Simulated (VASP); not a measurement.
# LuBr3 (P-6m2) in VASP: relaxation of cell and atoms with PBE

Aim: the relaxation of cell and atoms of LuBr3 with PBE.

Everything below comes from runs of VASP 6.6.1. Logs are shortened: lines on timing, memory, paths and dates and some standing lists are left out, and cuts for length are marked.

### Step 1. The cell of the first run

Symmetry: P-6m2, No. 187, hexagonal system. The conventional cell has a = 3.799 Å, b = 3.799 Å, c = 12.217 Å, α = 90.00°, β = 90.00°, γ = 120.00°. Within 5.0 Å of Lu (site symmetry -6m2) lie 6 Br at 3.80 Å and 6 Lu at 3.80 Å. Br (site symmetry -6m2) has 12 Br at 3.72 to 3.80 Å within 4.9 Å. Within 4.9 Å of Br (site symmetry 3m) lie 9 Br at 3.72 to 3.80 Å and 3 Lu at 3.80 Å.

The cell was built from a structure type or drawn by symmetry, and may not be a known phase.

### Step 2. Relaxation of cell and atoms, PBE

INCAR

```
SYSTEM = LuBr3
ALGO     = Normal         ! electronic algorithm
EDIFF    = 1E-7           ! SCF threshold, eV
EDIFFG   = -0.04          ! ionic threshold
ENCUT    = 600            ! plane-wave cutoff, eV
GGA      = PE             ! functional
IBRION   = 2              ! ionic algorithm
ISIF     = 3              ! what is computed and relaxed
ISMEAR   = 0              ! smearing method
LASPH    = .True.         ! aspherical terms in the spheres
LCHARG   = .False.        ! write CHGCAR
LREAL    = .False.        ! projectors in reciprocal space
LWAVE    = .False.        ! write WAVECAR
NELM     = 100            ! most SCF steps
NSW      = 90             ! ionic steps
PREC     = Accurate       ! precision mode
SIGMA    = 0.1            ! smearing width, eV
```

KPOINTS

```
k-points
0
Gamma
  6 6 2
  0 0 0
```

POSCAR

```
LuBr3
1.0
    3.7985089000      0.0000000000      0.0000000000
   -1.8992544500      3.2896052100      0.0000000000
    0.0000000000      0.0000000000     12.2173740800
Lu Br
1 3
Direct
    0.6666666700      0.3333333300      0.0000000000
    0.6666666700      0.3333333300      0.5000000000
    0.3333333300      0.6666666700      0.2535930000
    0.3333333300      0.6666666700      0.7464070000
```

Potentials or basis: VASP PAW PBE potentials, release 64 (Lu, Br).

Command:

```
cat potpaw_PBE.64/Lu/POTCAR potpaw_PBE.64/Br/POTCAR > POTCAR
mpirun -np 1 vasp_std > vasp.out
```

OUTCAR:

```text
SYSTEM = LuBr3
   EDIFF = 1E-7
   EDIFFG = -0.04
   ENCUT = 600
   GGA = PE
   IBRION = 2
   ISIF = 3
   ISMEAR = 0
   LASPH = .True.
   LREAL = .False.
   NELM = 100
   NSW = 90
   PREC = Accurate

 ion  position               nearest neighbor table
   1  0.667  0.333  0.000-
   2  0.667  0.333  0.500-
   3  0.333  0.667  0.254-
   4  0.333  0.667  0.746-

  LATTYP: Found a hexagonal cell.
 ALAT       =     3.7985089000
 C/A-ratio  =     3.2163605250

  Lattice vectors:

 A1 = (   3.7985089000,   0.0000000000,   0.0000000000)
 A2 = (  -1.8992544500,   3.2896052100,   0.0000000000)
 A3 = (   0.0000000000,   0.0000000000,  12.2173740800)

Analysis of symmetry for initial positions (statically):
=====================================================================
 Subroutine PRICEL returns:
 Original cell was already a primitive cell.

 Routine SETGRP: Setting up the symmetry group for a
 hexagonal supercell.

 Subroutine GETGRP returns: Found 12 space group operations
 (whereof 12 operations were pure point group operations)
 out of a pool of 24 trial point group operations.

The static configuration has the point symmetry D_3h.

Analysis of symmetry for dynamics (positions and initial velocities):
=====================================================================
 Subroutine PRICEL returns:
 Original cell was already a primitive cell.

 Routine SETGRP: Setting up the symmetry group for a
 hexagonal supercell.

 Subroutine GETGRP returns: Found 12 space group operations
 (whereof 12 operations were pure point group operations)
 out of a pool of 24 trial point group operations.

The dynamic configuration has the point symmetry D_3h.

 Subroutine INISYM returns: Found 12 space group operations
 (whereof 12 operations are pure point group operations),
 and found     1 'primitive' translations

----------------------------------------------------------------------------------------

                                     Primitive cell

  volume of cell :     152.6634

  direct lattice vectors                    reciprocal lattice vectors
     3.798508900  0.000000000  0.000000000     0.263261197  0.151993923  0.000000000
    -1.899254450  3.289605210  0.000000000     0.000000000  0.303987845  0.000000000
     0.000000000  0.000000000 12.217374080     0.000000000  0.000000000  0.081850649

  length of vectors
     3.798508900  3.798508905 12.217374080     0.303987846  0.303987845  0.081850649

  position of ions in fractional coordinates (direct lattice)
     0.666666670  0.333333330  0.000000000
     0.666666670  0.333333330  0.500000000
     0.333333330  0.666666670  0.253593000
     0.333333330  0.666666670  0.746407000

  ion indices of the primitive-cell ions
   primitive index   ion index
                 1           1
                 2           2
                 3           3
                 4           4

----------------------------------------------------------------------------------------

 KPOINTS: k-points

Automatic generation of k-mesh.
 Grid dimensions read from file:
 generate k-points for:    6    6    2

 Generating k-lattice:

  Cartesian coordinates                     Fractional coordinates (reciprocal lattice)
     0.043876866  0.025332320  0.000000000     0.166666667  0.000000000  0.000000000
     0.000000000  0.050664641  0.000000000     0.000000000  0.166666667  0.000000000
     0.000000000  0.000000000  0.040925325     0.000000000  0.000000000  0.500000000

  Length of vectors
     0.050664641  0.050664641  0.040925325

  Shift w.r.t. Gamma in fractional coordinates (k-lattice)
     0.000000000  0.000000000  0.000000000

 Subroutine IBZKPT returns following result:
 ===========================================

 Found     14 irreducible k-points:

 Following reciprocal coordinates:
            Coordinates               Weight
  0.000000  0.000000  0.000000      1.000000
  0.166667 -0.000000  0.000000      6.000000
  0.333333 -0.000000  0.000000      6.000000
  0.500000 -0.000000  0.000000      3.000000
  0.166667  0.166667  0.000000      6.000000
  0.333333  0.166667  0.000000     12.000000
  0.333333  0.333333  0.000000      2.000000
  0.000000  0.000000  0.500000      1.000000
  0.166667 -0.000000  0.500000      6.000000
  0.333333 -0.000000  0.500000      6.000000
  0.500000 -0.000000  0.500000      3.000000
  0.166667  0.166667  0.500000      6.000000
  0.333333  0.166667  0.500000     12.000000
  0.333333  0.333333  0.500000      2.000000
   k-points           NKPTS =     14   k-points in BZ     NKDIM =     14   number of bands    NBANDS=     27
   number of dos      NEDOS =    301   number of ions     NIONS =      4
   total plane-waves  NPLWV =  88200
   dimension x,y,z NGX =    30 NGY =   30 NGZ =   98
   dimension x,y,z NGXF=    60 NGYF=   60 NGZF=  196
   ions per type =               1   3
   NGX,Y,Z   is equivalent  to a cutoff of  13.13, 13.13, 13.34 a.u.
   NGXF,Y,Z  is equivalent  to a cutoff of  26.26, 26.26, 26.67 a.u.
 SYSTEM =  LuBr3
   PREC   = accura    normal or accurate (medium, high low for compatibility)
   ISTART =      0    job   : 0-new  1-cont  2-samecut
   ICHARG =      2    charge: 1-file 2-atom 10-const
   ISPIN  =      1    spin polarized calculation?
   LNONCOLLINEAR =      F non collinear calculations
   LSORBIT =      F    spin-orbit coupling
   LASPH  =      T    aspherical Exc in radial PAW
   ENCUT  =  600.0 eV  44.10 Ry    6.64 a.u.   7.59  7.59 24.40*2*pi/ulx,y,z
   NELM   =    100;   NELMIN=  2; NELMDL= -5     # of ELM steps
   EDIFF  = 0.1E-06   stopping-criterion for ELM
   LREAL  =      F    real-space projection
   EDIFFG = -.4E-01   stopping-criterion for IOM
   NSW    =     90    number of steps for IOM
   IBRION =      2    ionic relax: 0-MD 1-quasi-New 2-CG
   NFREE  =      1    steps in history (QN), initial steepest desc. (CG)
   ISIF   =      3    stress and relaxation
   ISYM   =      2    0-nonsym 1-usesym 2-fastsym
   POTIM  = 0.5000    time-step for ionic-motion
   TEBEG  =    0.0;   TEEND  =   0.0 temperature during run
   PSTRESS=    0.0 pullay stress
   NELECT =      46.0000    total number of electrons
   NUPDOWN=      -1.0000    fix difference up-down
   EMIN   =  10.00;   EMAX   =-10.00  energy-range for DOS
   EFERMI =   0.00;   METHOD = LEGACY
   ISMEAR =     0;   SIGMA  =   0.10  broadening in eV -4-tet -1-fermi 0-gaus
   EFERMI_NEDOS =   21; number of points for ismear=-14 and -15
   IALGO  =     38    algorithm
   IMIX   =      4    mixing-type and parameters
     AMIX     =   0.40;   BMIX     =  1.00
     AMIX_MAG =   1.60;   BMIX_MAG =  1.00
  volume/ion in A,a.u.               =      38.17       257.56
  Fermi-wavevector in a.u.,A,eV,Ry     =   1.097529  2.074028 16.389156  1.204569
  Thomas-Fermi vector in A             =   2.233890
   LORBIT       =      0    0 simple, 1 ext, 2 COOP (PROOUT), +10 PAW based schemes
   GGA     = PE    functional components
   LHFCALC =     F    Hartree Fock is set to
   AEXX    =    0.0000 exact exchange contribution
   IVDW    =     0    specifies the selected vdW correction
   LEPSILON=     F    determine dielectric tensor
   LRPA    =     F    only Hartree local field effects (RPA)
 conjugate gradient relaxation of ions
 non-spin polarized calculation
 Gauss-broadening in eV      SIGMA  =   0.10
  energy-cutoff  :      600.00
  volume of cell :      152.66
 maximum number of plane-waves:      5133
   NGX = 15   NGY = 15   NGZ = 49

--------------------------------------- Ionic step        1  -------------------------------------------

 number of electron      46.0000010 magnetization

 Free energy of the ion-electron system (eV)
  ---------------------------------------------------
  ext. energy  EPLUGINS =         0.00000000
  ---------------------------------------------------
  free energy    TOTEN  =        -8.70416762 eV

  energy without entropy =       -8.64720448  energy(sigma->0) =       -8.67568605

------------------------ aborting loop because EDIFF is reached ----------------------------------------

  FORCE on cell =-STRESS in cart. coord.  units (eV):
  Direction    XX          YY          ZZ          XY          YZ          ZX
  --------------------------------------------------------------------------------------
  -------------------------------------------------------------------------------------
  Total       -3.2575850     -3.2575850    -10.8313459      0.0000000      0.0000000      0.0000000
  in kB      -34.1878300    -34.1878301   -113.6732320      0.0000000      0.0000000      0.0000000
  external PRESSURE =     -60.6829641 kB  Pullay stress =       0.0000000 kB
[... 25 lines left out ...]
--------------------------------------- Ionic step        2  -------------------------------------------

 number of electron      45.9999999 magnetization

------------------------ aborting loop EDIFF was not reached (unconverged)  ----------------------------

  FORCE on cell =-STRESS in cart. coord.  units (eV):
  Direction    XX          YY          ZZ          XY          YZ          ZX
  --------------------------------------------------------------------------------------
  -------------------------------------------------------------------------------------
  Total       78.2812516     78.2812518     45.8815159      0.0000000      0.0000000      0.0000000
  in kB     1023.8695928   1023.8695963    600.1014048      0.0000000      0.0000000      0.0000000
  external PRESSURE =     882.6135313 kB  Pullay stress =       0.0000000 kB
[... 914 lines left out ...]
     26       7.4313      0.00000
     27       7.5179      0.00000

[... ionic steps 4 to 18 ...]

--------------------------------------- Ionic step       19  -------------------------------------------

 number of electron      46.0000008 magnetization

------------------------ aborting loop because EDIFF is reached ----------------------------------------
[... 71 lines left out ...]
--------------------------------------- Ionic step       21  -------------------------------------------

 number of electron      46.0000004 magnetization

 Free energy of the ion-electron system (eV)
  ---------------------------------------------------
  ext. energy  EPLUGINS =         0.00000000
  ---------------------------------------------------
  free energy    TOTEN  =       -13.68690279 eV

  energy without entropy =      -13.67578153  energy(sigma->0) =      -13.68134216

 E-fermi :   2.3627     XC(G=0):  -9.0734

 val. band max:        2.3243377528   @ k =   0.0000   0.0000   0.0000
 cond. band min:       2.3923202429   @ k =   0.0000   0.0000   0.5000
 fundamental gap:      0.0679824901
 Fermi energy:         2.3627410304
[... 449 lines left out ...]
  FREE ENERGIE OF THE ION-ELECTRON SYSTEM (eV)
  ---------------------------------------------------
  free  energy   TOTEN  =       -13.6869027907 eV

  energy  without entropy=      -13.6757815277  energy(sigma->0) =      -13.68134216

 reached required accuracy - stopping structural energy minimisation
```

It took 35 min on 1 thread of Intel Xeon Platinum 8488C (Sapphire Rapids), shared host; peak memory 0.44 GiB.

Results:

* Free energy: -13.6869 eV
* Relaxed volume: 28.93 Å³/atom
* Relaxed cell: a = 4.023 Å, b = 4.023 Å, c = 8.256 Å, α = 90.00°, β = 90.00°, γ = 120.00°
* Space group after relaxing (to 0.1 Å): P-6m2 (No. 187)
* Pressure after relaxing: -0.1 GPa
* Largest force after relaxing: 0.015 eV/Å
* Band gap on the k mesh: zero (bands 23 and 24 overlap by 0.13 eV)

Forces in eV/Å, atoms in the order of the input:
```
Lu   0.000  0.000  0.000
Br   0.000  0.000  0.000
Br   0.000  0.000 -0.015
Br   0.000  0.000  0.015
```

Final structure:
```
Lu Br
1.0
     4.02315    0.00000    0.00000
    -2.01157    3.48415    0.00000
     0.00000    0.00000    8.25637
Lu Br
1 3
Direct
  0.66667 0.33333 0.00000
  0.66667 0.33333 0.50000
  0.33333 0.66667 0.20329
  0.33333 0.66667 0.79671
```

Caveat: the volume moved by over 15 % at a fixed basis, so the end points are rough; semilocal functionals underestimate gaps, so a narrow gap can read as zero; spin-orbit coupling is left out, which moves the levels of the heavy elements.

The gap in the log of VASP goes by the Fermi energy; the results here count the filled bands.